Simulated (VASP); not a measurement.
# Zr, relaxation of the cell: which settings are enough?

Zr, P6_3/mmc (no. 194), 2 atoms in the cell. LDA; PAW potentials Zr_sv (LDA set). VASP 6.6.1. The cell is changed on purpose: volume scaled by 1.1.

Wanted: cell volume within 0.2 %; lattice lengths within 0.1 %; shortest distances from each atom, periodic images included within 0.005 Å.

What the run is for: cell; Accuracy asked: standard.

Caution: a tighter EDIFF was faster here than the one chosen.

The series start from Plane-wave cutoff (eV): 340; Smearing width (eV): 0.1; k-point mesh: 10 × 10 × 6; Relaxation passes: 2; Ionic threshold (EDIFFG): -0.005; Electronic threshold (eV): 1e-6; Precision mode (PREC): Accurate; Relaxation algorithm: IBRION=2 POTIM=0.5. Each series keeps the choices made before it, and each single choice may use up half of a tolerance. Times cover all steps of a run.

## Plane-wave cutoff (eV)

| Plane-wave cutoff (eV) | Cell volume (Å³) | Lattice lengths, largest deviation against the largest value | Shortest distances from each atom, periodic images included, largest deviation (Å) | Time (s) |
|---|---|---|---|---|
| 230 | 42.89 | 0.38 % | 0.0134 | 34 |
| 260 | 43.61 | 0.091 % | 0.0019 | 43 |
| 300 | 43.28 | 0.17 % | 0.0055 | 38 |
| 340 | 43.18 | 0.22 % | 0.0073 | 63 |
| 400 | 43.45 | 0.065 % | 0.0024 | 53 |
| 480 | 43.56 | 0.011 % | 0.0001 | 60 |
| 600 | 43.54 | 0.018 % | 0.0006 | 96 |
| 650 (reference) | 43.57 | 0 % | 0.0000 | 95 |

Chosen: 480, the loosest value from which every tighter one stays within half of the tolerance.

## Smearing width (eV)

| Smearing width (eV) | Cell volume (Å³) | Lattice lengths, largest deviation against the largest value | Shortest distances from each atom, periodic images included, largest deviation (Å) | Time (s) |
|---|---|---|---|---|
| 0.4 | 43.53 | 0.26 % | 0.0036 | 60 |
| 0.3 | 43.55 | 0.13 % | 0.0018 | 60 |
| 0.2 | 43.56 | 0.053 % | 0.0009 | 60 |
| 0.15 | 43.56 | 0.075 % | 0.0012 | 61 |
| 0.1 | 43.56 | 0.044 % | 0.0007 | 60 |
| 0.05 (reference) | 43.57 | 0 % | 0.0000 | 62 |

Chosen: 0.1.

These runs use the 10 × 10 × 6 mesh, and narrower widths need denser meshes.

## k-point mesh

| k-point mesh | Cell volume (Å³) | Lattice lengths, largest deviation against the largest value | Shortest distances from each atom, periodic images included, largest deviation (Å) | Time (s) |
|---|---|---|---|---|
| 4 × 4 × 2 | 44.15 | 1.6 % | 0.0179 | 18 |
| 5 × 5 × 3 | 43.91 | 2.8 % | 0.0384 | 24 |
| 7 × 7 × 4 | 43.71 | 1.4 % | 0.0199 | 37 |
| 8 × 8 × 5 | 43.65 | 0.82 % | 0.0077 | 47 |
| 10 × 10 × 6 | 43.56 | 0.2 % | 0.0039 | 60 |
| 13 × 13 × 7 (reference) | 43.63 | 0 % | 0.0000 | 78 |

Chosen: 13 × 13 × 7; the next looser run is off by more than half of the tolerance, so convergence isn't shown beyond this value.

## Relaxation passes

| Relaxation passes | Cell volume (Å³) | Lattice lengths, largest deviation against the largest value | Shortest distances from each atom, periodic images included, largest deviation (Å) | Time (s) |
|---|---|---|---|---|
| 1 | 43.6 | 0.029 % | 0.0008 | 60 |
| 2 | 43.63 | 0 % | 0.0000 | 78 |
| 3 (reference) | 43.63 | 0 % | 0.0000 | 83 |

Chosen: 1.

## Ionic threshold (EDIFFG)

| Ionic threshold (EDIFFG) | Cell volume (Å³) | Lattice lengths, largest deviation against the largest value | Shortest distances from each atom, periodic images included, largest deviation (Å) |
|---|---|---|---|
| -0.05 | 43.6 | 0.054 % | 0.0010 |
| -0.02 | 43.6 | 0.054 % | 0.0010 |
| -0.01 | 43.6 | 0.054 % | 0.0010 |
| -0.005 | 43.6 | 0.054 % | 0.0010 |
| -0.002 (reference) | 43.61 | 0 % | 0.0000 |

Chosen: -0.002; the next looser run is off by more than half of the tolerance, so convergence isn't shown beyond this value.

## Electronic threshold (eV)

| Electronic threshold (eV) | Cell volume (Å³) | Lattice lengths, largest deviation against the largest value | Shortest distances from each atom, periodic images included, largest deviation (Å) |
|---|---|---|---|
| 0.0001 | no result | no result | no result |
| 1e-5 | 43.6 | 0.011 % | 0.0001 |
| 1e-6 | 43.61 | 0.045 % | 0.0008 |
| 1e-7 (reference) | 43.6 | 0 % | 0.0000 |

Chosen: 1e-5.

## Precision mode (PREC)

| Precision mode (PREC) | Cell volume (Å³) | Lattice lengths, largest deviation against the largest value | Shortest distances from each atom, periodic images included, largest deviation (Å) | Time (s) |
|---|---|---|---|---|
| Normal | 43.6 | 0.00079 % | 0.0000 | 284 |
| Accurate (reference) | 43.6 | 0 % | 0.0000 | 347 |

Chosen: Normal.

## Relaxation algorithm

| Relaxation algorithm | Cell volume (Å³) | Lattice lengths, largest deviation against the largest value | Shortest distances from each atom, periodic images included, largest deviation (Å) | Time (s) |
|---|---|---|---|---|
| IBRION=2 POTIM=0.5 | 43.6 | 0 % | 0.0000 | 284 |
| IBRION=2 POTIM=0.2 | 43.6 | 0.022 % | 0.0003 | 52 |
| IBRION=1 POTIM=0.5 | no result | no result | no result | 295 |
| IBRION=1 POTIM=0.2 | 43.58 | 0.061 % | 0.0008 | 218 |

Chosen: IBRION=2 POTIM=0.2, the fastest of those that stay within half of the tolerance.

## All choices together

| Input | Cell volume (Å³) | Lattice lengths, largest deviation against the largest value | Shortest distances from each atom, periodic images included, largest deviation (Å) |
|---|---|---|---|
| the program's defaults (naive) | 43.24 | 3.1 % | 0.0510 |
| chosen settings | 43.6 | 0.063 % | 0.0010 |
| reference settings throughout | 43.6 | 0 % | 0.0000 |

The chosen settings stay within the tolerance of the reference run, but the reference itself isn't shown to be converged in: k-point mesh, Ionic threshold (EDIFFG).

Values of the reference run: Lattice lengths: 3.144, 3.144, 5.093 Å; Shortest distances from each atom, periodic images included: 3.127, 3.127, 3.127, 3.127, 3.127, 3.127, 3.127, 3.127 Å.

## The input

INCAR.step1:
```
SYSTEM = Zr
  GGA = CA
  ISMEAR = 1
  SIGMA = 0.1
  LWAVE = .False.
  LCHARG = .False.
  NSW = 80
  PREC = Normal
  LASPH = .True.
  LREAL = .False.
  ALGO = Normal
  EDIFF = 1E-5
  NELM = 120
  GGA_COMPAT = .False.
  IBRION = 2
  ISIF = 3
  EDIFFG = -0.002
  NELMIN = 4
  ENCUT = 480
  KPAR = 4
  POTIM = 0.2
```

INCAR.step2, as INCAR.step1 but for:
```
- NSW = 80
- IBRION = 2
- ISIF = 3
- EDIFFG = -0.002
- NELMIN = 4
- POTIM = 0.2
+ ISIF = 2
```

KPOINTS:
```
Automatic mesh
0
Gamma
  13 13 7
  0 0 0
```

POSCAR.step1:
```
Zr
1.0
    3.3363293332      0.0000000000      0.0000000000
   -1.6681646666      2.8893459579      0.0000000000
    0.0000000000      0.0000000000      5.3131457543
Zr
2
Direct
    0.6666666667      0.3333333333      0.7500000000
    0.3333333333      0.6666666667      0.2500000000
```

Commands (each step's output is kept before the next begins):
```
cat potpaw_LDA.64/Zr_sv/POTCAR > POTCAR
cp INCAR.step1 INCAR
cp POSCAR.step1 POSCAR
mpirun -np 4 vasp_std > vasp.out
cp CONTCAR POSCAR
cp INCAR.step2 INCAR
mpirun -np 4 vasp_std > vasp.out
```

The chosen input took VASP 6.6.1 52 s on 4 cores (Intel Xeon Platinum 8259CL @ 2.50GHz (Skylake/Cascade Lake)), a shared host.

## An input that fails: cutoff far too low, on coarse grids (PREC = Low)

VASP's message: Orbital orthonormalization failed in the inversion of matrix LAPACK: Routine ZPOTRF failed! kpoint: 45 spin: 1 Possible solutions for this issue are: - Please check whether the atoms are too close to each other. - Decreasing POTIM might help during relaxations or MDs. - Deleting CHGCAR or WAVECAR if incompatible with the structure. - Try calculating without symmetrizing (ISYM = 0 or ISYM = -1). ….

Changes against the starting input:
```
(all steps)
- PREC = Accurate
- NELM = 120
- ENCUT = 340
+ PREC = Low
+ NELM = 50
+ ENCUT = 160
```
